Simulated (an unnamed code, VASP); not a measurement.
# Cross-check of CrSBr between VASP and the unnamed code

Aim: how closely do two programs agree when they are given the same cell, functional and k mesh? The cell is taken from a series of VASP runs on this material, whose earlier steps may have relaxed, scaled or displaced it; both programs get it as it stands.

Main program and level: unnamed code; plane waves, with VASP 6.6.1 beside it; relaxation of the atoms at LDA and band structure at LDA.

### 1. Set-up

Symmetry: Pmmn, No. 59, orthorhombic system. Conventional cell: a = 3.558 Å, b = 4.755 Å, c = 8.394 Å, α = 90.00°, β = 90.00°, γ = 90.00°. Nearest to Cr lie 4 S at 2.35 to 2.41 Å and 2 Br at 2.49 Å. Nearest to S lie 4 Cr at 2.35 to 2.41 Å. Nearest to Br lie 2 Cr at 2.49 Å. Farther neighbours and most contacts between anions are not listed.

Structure file:

```xyz
6
Lattice="3.5582 0.0000 0.0000 0.0000 4.7555 0.0000 0.0000 0.0000 8.3940" Properties=species:S:1:pos:R:3 pbc="T T T"
Cr    1.7791    0.0000    7.4139
Cr    0.0000    2.3777    0.9801
S     1.7791    2.3777    7.8365
S     0.0000    0.0000    0.5576
Br    0.0000    0.0000    5.6763
Br    1.7791    2.3777    2.7177
```

### 2. VASP: relaxation of the atoms, LDA

A relaxation sums small force errors into a geometry.

Lines of VASP's logs that name or quote its potential files are left out.

Contents of INCAR:

```
SYSTEM = CrSBr
PREC = Accurate
ENCUT = 400
EDIFF = 1E-06
NELM = 100
ISMEAR = 0
SIGMA = 0.02
LREAL = .FALSE.
ALGO = Normal
GGA = CA
NBANDS = 34
ISPIN = 2
MAGMOM = 3 3 0 0 0 0
LMAXMIX = 4
LORBIT = 11
LWAVE = .FALSE.
LCHARG = .FALSE.
KPAR = 4
IBRION = 2
NSW = 30
ISIF = 2
EDIFFG = -0.003
```

Contents of POSCAR:

```
CrSBr
1.0
    3.5581582800      0.0000000000      0.0000000000
    0.0000000000      4.7554720000      0.0000000000
    0.0000000000      0.0000000000      8.3940420000
Cr S Br
2 2 2
Direct
    0.5000000000      0.0000000000      0.8832352131
    0.0000000000      0.5000000000      0.1167647869
    0.5000000000      0.5000000000      0.9335756368
    0.0000000000      0.0000000000      0.0664243632
    0.0000000000      0.0000000000      0.6762294748
    0.5000000000      0.5000000000      0.3237705252
```

Contents of KPOINTS:

```
Automatic mesh
0
Gamma
8 6 4
0 0 0
```

Potentials, in the order of the species: Cr_pv, S and Br (LDA family, release 64).

Launch:

```
> mpirun -np 4 vasp_std
```

Numbers of over 12 decimals in the logs are rounded to 6 here.

What it wrote:

```text
[banner, memory and clock lines left out]
running    4 mpi-ranks, on    1 nodes
 distrk:  each k-point on    1 cores,    4 groups
 distr:  one band on    1 cores,    1 groups

 POSCAR found type information on POSCAR CrS Br
 POSCAR found :  3 types and       6 ions
 LDA part: xc-table for (Slater(with rela. corr.)+CA(PZ))
 , standard interpolation
 POSCAR, INCAR and KPOINTS ok, starting setup
 FFT: planning ... GRIDC
 FFT: planning ... GRID_SOFT
 FFT: planning ... GRID
 WAVECAR not read
 entering main loop
       N       E                     dE             d eps       ncg     rms          rms(c)
DAV:   1     0.401521396416E+03    0.40152E+03   -0.22250E+04  9160   0.113E+03
DAV:   2    -0.587289151788E+01   -0.40739E+03   -0.38941E+03  9196   0.322E+02
DAV:   3    -0.412352280260E+02   -0.35362E+02   -0.34783E+02  9736   0.958E+01
DAV:   4    -0.421187821906E+02   -0.88355E+00   -0.88190E+00  9472   0.153E+01
DAV:   5    -0.421449335333E+02   -0.26151E-01   -0.26148E-01 11740   0.246E+00    0.185E+01
DAV:   6    -0.407661897383E+02    0.13787E+01   -0.35293E+01  9628   0.497E+01    0.184E+01
DAV:   7    -0.385554554924E+02    0.22107E+01   -0.16654E+01  9316   0.428E+01    0.750E+00
DAV:   8    -0.384764581138E+02    0.78997E-01   -0.14985E+00  8652   0.733E+00    0.320E+00
DAV:   9    -0.384559207062E+02    0.20537E-01   -0.24985E-01 10598   0.385E+00    0.134E+00
DAV:  10    -0.384459563814E+02    0.99643E-02   -0.61751E-02  9158   0.228E+00    0.586E-01
DAV:  11    -0.384457735435E+02    0.18284E-03   -0.48636E-03 10418   0.416E-01    0.270E-01
DAV:  12    -0.384458666267E+02   -0.93083E-04   -0.38901E-04 10388   0.119E-01    0.149E-01
DAV:  13    -0.384458477470E+02    0.18880E-04   -0.87642E-05  9554   0.563E-02    0.616E-02
DAV:  14    -0.384458400746E+02    0.76724E-05   -0.40379E-05  9642   0.298E-02    0.230E-02
DAV:  15    -0.384458410127E+02   -0.93805E-06   -0.76646E-06  8546   0.167E-02
   1 F= -.38445841E+02 E0= -.38445841E+02  d E =-.384458E+02  mag=     6.0000
[...]
2 F= -.38446083E+02 E0= -.38446083E+02  d E =-.242094E-03  mag=     6.0000
[...]
3 F= -.38446187E+02 E0= -.38446187E+02  d E =-.346243E-03  mag=     6.0000
[...]
4 F= -.38446187E+02 E0= -.38446187E+02  d E =-.346434E-03  mag=     6.0000
[...]
5 F= -.38446203E+02 E0= -.38446203E+02  d E =-.159353E-04  mag=     6.0000
[...]
6 F= -.38446210E+02 E0= -.38446210E+02  d E =-.224834E-04  mag=     6.0000
[...]
7 F= -.38446222E+02 E0= -.38446222E+02  d E =-.116333E-04  mag=     6.0000
 trial-energy change:   -0.000012  1 .order   -0.000011   -0.000015   -0.000008
 step:   2.4676(harm=  2.4676)  dis= 0.00141  next Energy=   -38.446226 (dE=-0.164E-04)
 bond charge predicted
       N       E                     dE             d eps       ncg     rms          rms(c)
DAV:   1    -0.384462042732E+02    0.17254E-04   -0.31227E-03  9328   0.592E-01    0.274E-02
DAV:   2    -0.384462276083E+02   -0.23335E-04   -0.24065E-04  8338   0.958E-02    0.164E-02
DAV:   3    -0.384462275839E+02    0.24350E-07   -0.44963E-06  8316   0.143E-02
   8 F= -.38446228E+02 E0= -.38446228E+02  d E =-.176534E-04  mag=     6.0000
 curvature:  -2.25 expect dE=-0.275E-06 dE for cont linesearch -0.156E-07
 trial: gam=-0.07018 g(F)=  0.122E-06 g(S)=  0.000E+00 ort = 0.410E-06 (trialstep = 0.138E+01)
 search vector abs. value=  0.185E-06
 reached required accuracy - stopping structural energy minimisation
```

Hardware: 4 MPI ranks of Intel Xeon 6975P-C (Granite Rapids), shared host.

OUTCAR, selected parts (step 2):

```text
ion  position               nearest neighbor table
   1  0.500  0.000  0.883-   4 2.35   4 2.35   3 2.41   3 2.41   5 2.49   5 2.49
   2  0.000  0.500  0.117-   3 2.35   3 2.35   4 2.41   4 2.41   6 2.49   6 2.49
   3  0.500  0.500  0.934-   2 2.35   2 2.35   1 2.41   1 2.41
   4  0.000  0.000  0.066-   1 2.35   1 2.35   2 2.41   2 2.41
   5  0.000  0.000  0.676-   1 2.49   1 2.49
   6  0.500  0.500  0.324-   2 2.49   2 2.49

  LATTYP: Found a simple orthorhombic cell.
 ALAT       =     3.5581582800
 B/A-ratio  =     1.3364981616
 C/A-ratio  =     2.3590974149

 Subroutine GETGRP returns: Found  8 space group operations
 (whereof  4 operations were pure point group operations)

The static configuration has the point symmetry C_2v.
 The point group associated with its full space group is D_2h.

 Found     60 irreducible k-points:

   k-points           NKPTS =     60   k-points in BZ     NKDIM =     60   number of bands    NBANDS=     34

   dimension x,y,z NGX =    24 NGY =   32 NGZ =   56
   dimension x,y,z NGXF=    48 NGYF=   64 NGZF=  112

   ENCUT  =  400.0 eV  29.40 Ry    5.42 a.u.   5.80  7.75 13.69*2*pi/ulx,y,z

   NELECT =      50.0000    total number of electrons

 k-points in reciprocal lattice and weights: Automatic mesh
   0.00000000  0.00000000  0.00000000       0.005
   0.12500000  0.00000000  0.00000000       0.010
   0.25000000  0.00000000  0.00000000       0.010
   0.37500000  0.00000000  0.00000000       0.010
   0.50000000  0.00000000  0.00000000       0.005
   0.00000000  0.16666667  0.00000000       0.010
   0.12500000  0.16666667  0.00000000       0.021
   0.25000000  0.16666667  0.00000000       0.021
   0.37500000  0.16666667  0.00000000       0.021
[...]
0.37500000  0.50000000  0.50000000       0.010
   0.50000000  0.50000000  0.50000000       0.005

 average (electrostatic) potential at core
       1 -74.0017       2 -74.0017       3 -89.0852       4 -89.0852       5 -68.6059
       6 -68.6059

 E-fermi :   3.0885

 spin component 1
 k-point     1 :       0.0000    0.0000    0.0000
  band No.  band energies     occupation
    ...
     24       1.8923      1.00000
     25       1.9584      1.00000
     26       2.0416      1.00000
     27       2.6448      1.00000
     28       2.8781      1.00000
     29       3.2545      0.00000
     30       3.3285      0.00000
     31       4.7442      0.00000
     32       4.8928      0.00000
     33       6.8643      0.00000
    ...

 k-point     2 :       0.1250    0.0000    0.0000
  band No.  band energies     occupation
    ...
     24       1.9880      1.00000
     25       2.2058      1.00000
     26       2.2528      1.00000
     27       2.6552      1.00000
     28       2.8124      1.00000
     29       3.2786      0.00000
     30       3.3132      0.00000
     31       4.3772      0.00000
     32       4.5758      0.00000
     33       6.8677      0.00000
    ...

 k-point     3 :       0.2500    0.0000    0.0000
  band No.  band energies     occupation
    ...
     24       2.0770      1.00000
     25       2.3307      1.00000
     26       2.3517      1.00000
     27       2.6194      1.00000
     28       2.6898      1.00000
     29       3.2408      0.00000
     30       3.2693      0.00000
     31       4.2622      0.00000
     32       4.2769      0.00000
     33       6.8690      0.00000
    ...

 k-point     4 :       0.3750    0.0000    0.0000
  band No.  band energies     occupation
    ...
     24       2.1476      1.00000
     25       2.1782      1.00000
     26       2.2585      1.00000
     27       2.4041      1.00000
     28       2.6571      1.00000
     29       3.1892      0.00000
     30       3.2452      0.00000
     31       4.3708      0.00000
     32       4.5718      0.00000
     33       6.8670      0.00000
    ...

 k-point     5 :       0.5000    0.0000    0.0000
  band No.  band energies     occupation
    ...
     24       1.9371      1.00000
     25       2.0606      1.00000
     26       2.0606      1.00000
     27       2.5144      1.00000
     28       2.5144      1.00000
     29       3.2141      0.00000
     30       3.2141      0.00000
     31       4.6200      0.00000
     32       4.6200      0.00000
     33       6.8669      0.00000
    ...

 k-point     6 :       0.0000    0.1667    0.0000
  band No.  band energies     occupation
    ...
     24       2.0281      1.00000
     25       2.0995      1.00000
     26       2.1917      1.00000
     27       2.4118      1.00000
     28       2.4324      1.00000
     29       3.8146      0.00000
     30       4.3124      0.00000
     31       4.7934      0.00000
     32       4.9480      0.00000
     33       6.8668      0.00000
    ...

  Total       -3.8700591     -4.6185379     -1.1233050      0.0000000      0.0000000      0.0000000
  in kB      -43.6554180    -52.0984815    -12.6712142      0.0000000      0.0000000      0.0000000
  external PRESSURE =     -36.1417046 kB  Pullay stress =       0.0000000 kB

  energy-cutoff  :      400.00
  volume of cell :      142.03
      direct lattice vectors                 reciprocal lattice vectors
     3.558158280  0.000000000  0.000000000     0.281044271  0.000000000  0.000000000
     0.000000000  4.755472000  0.000000000     0.000000000  0.210284069  0.000000000
     0.000000000  0.000000000  8.394042000     0.000000000  0.000000000  0.119132118

 POSITION                                       TOTAL-FORCE (eV/Angst)
 -----------------------------------------------------------------------------------
      1.77908      0.00000      7.41589         0.000000      0.000000     -0.000976
      0.00000      2.37774      0.97816         0.000000      0.000000      0.000976
      1.77908      2.37774      7.83892         0.000000      0.000000     -0.000466
      0.00000      0.00000      0.55512         0.000000      0.000000      0.000466
      0.00000      0.00000      5.68316         0.000000      0.000000      0.000311
      1.77908      2.37774      2.71088         0.000000      0.000000     -0.000311
 -----------------------------------------------------------------------------------
    total drift:                                0.000000     -0.000000     -0.000000

  FREE ENERGIE OF THE ION-ELECTRON SYSTEM (eV)
  ---------------------------------------------------
  free  energy   TOTEN  =       -38.4462275839 eV

  energy  without entropy=      -38.4462275790  energy(sigma->0) =      -38.44622758

 reached required accuracy - stopping structural energy minimisation

 total charge
# of ion       s       p       d       tot
------------------------------------------
    1        0.286   6.280   4.119  10.685
    2        0.286   6.280   4.119  10.685
    3        1.332   2.388   0.000   3.720
    4        1.332   2.388   0.000   3.720
    5        1.614   3.225   0.024   4.863
    6        1.614   3.225   0.024   4.863
--------------------------------------------------
tot          6.463  23.785   8.286  38.534

 magnetization (x)
# of ion       s       p       d       tot
------------------------------------------
    1        0.040   0.030   2.775   2.845
    2        0.040   0.030   2.775   2.845
    3       -0.005  -0.084   0.000  -0.089
    4       -0.005  -0.084   0.000  -0.089
    5        0.001   0.017   0.007   0.025
    6        0.001   0.017   0.007   0.025
--------------------------------------------------
tot          0.071  -0.075   5.564   5.559

[... 6 further parts left out ...]
```

The run keeps the 8 symmetry operations of its start, so it cannot find a distortion of lower symmetry.

(Part 1 of 3 ends here.)

[Lines on the potential files, build, host, timing and source positions are cut from VASP's logs without a mark.]

[Logs are printed without paths, hosts, clocks, repeated set-up lines and the standing remarks that a program may print on its own settings, such as how far it seeks lower states.]

[Hosts, paths, dates, database ids (printed as entryN), source tags and the programs' standing remarks are cut or masked in the printed files.]
